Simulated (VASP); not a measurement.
Write the native input for VASP 6.6.1 that does the following.

```
Task                   : electric field gradients
Functional             : LDA
Potentials or basis    : VASP PAW LDA potentials, release 64 (Mg, Br)
Cutoff                 : 520 eV
k mesh                 : 8 × 8 × 4
Occupations            : fermi-dirac, width 0.02 eV
Spin                   : no spin polarisation
Dipole correction      : no
Further INCAR settings : ALGO = Fast; EDIFF = 1e-08; NBANDS = 15
```

The structure of MgBr2 lies in POSCAR:

```
MgBr2
1.0
    3.8574693346      0.0000000000      0.0000000000
   -1.9287346673      3.3406664380      0.0000000000
    0.0000000000      0.0000000000      6.4019221800
Mg Br
1 2
Direct
    0.0000000000      0.0000000000      0.0000000000
    0.3333333333      0.6666666667      0.2334763100
    0.6666666667      0.3333333333      0.7665236900
```

The cell comes from a database or a generator and needn't be the stable form of this composition.

The input as run:

INCAR

```
PREC = Accurate ; ENCUT = 520
EDIFF = 1E-8 ; ISMEAR = -1
SIGMA = 0.02 ; LREAL = False
LASPH = True ; NELM = 100
ALGO = Fast ; ISIF = 2
LWAVE = False ; LCHARG = False
GGA = CA ; LEFG = True
NBANDS = 15
```

KPOINTS

```
Automatic mesh
0
Gamma
  8 8 4
```

Potentials or basis: VASP PAW LDA potentials, release 64 (Mg, Br).

The run is started by

```sh
$ cat potpaw_LDA.64/Mg/POTCAR potpaw_LDA.64/Br/POTCAR > POTCAR
$ mpirun -np 1 vasp_std > vasp.out
```

Results of the run:

- Pressure: -2.3 GPa
- Largest force: 0.182 eV/Å
- Band gap on the k mesh: 4.01 eV, direct

Run time: 22 s on 1 thread of Intel(R) Xeon(R) 6975P-C (Granite Rapids), with other jobs on the host, peak memory 0.18 GiB.
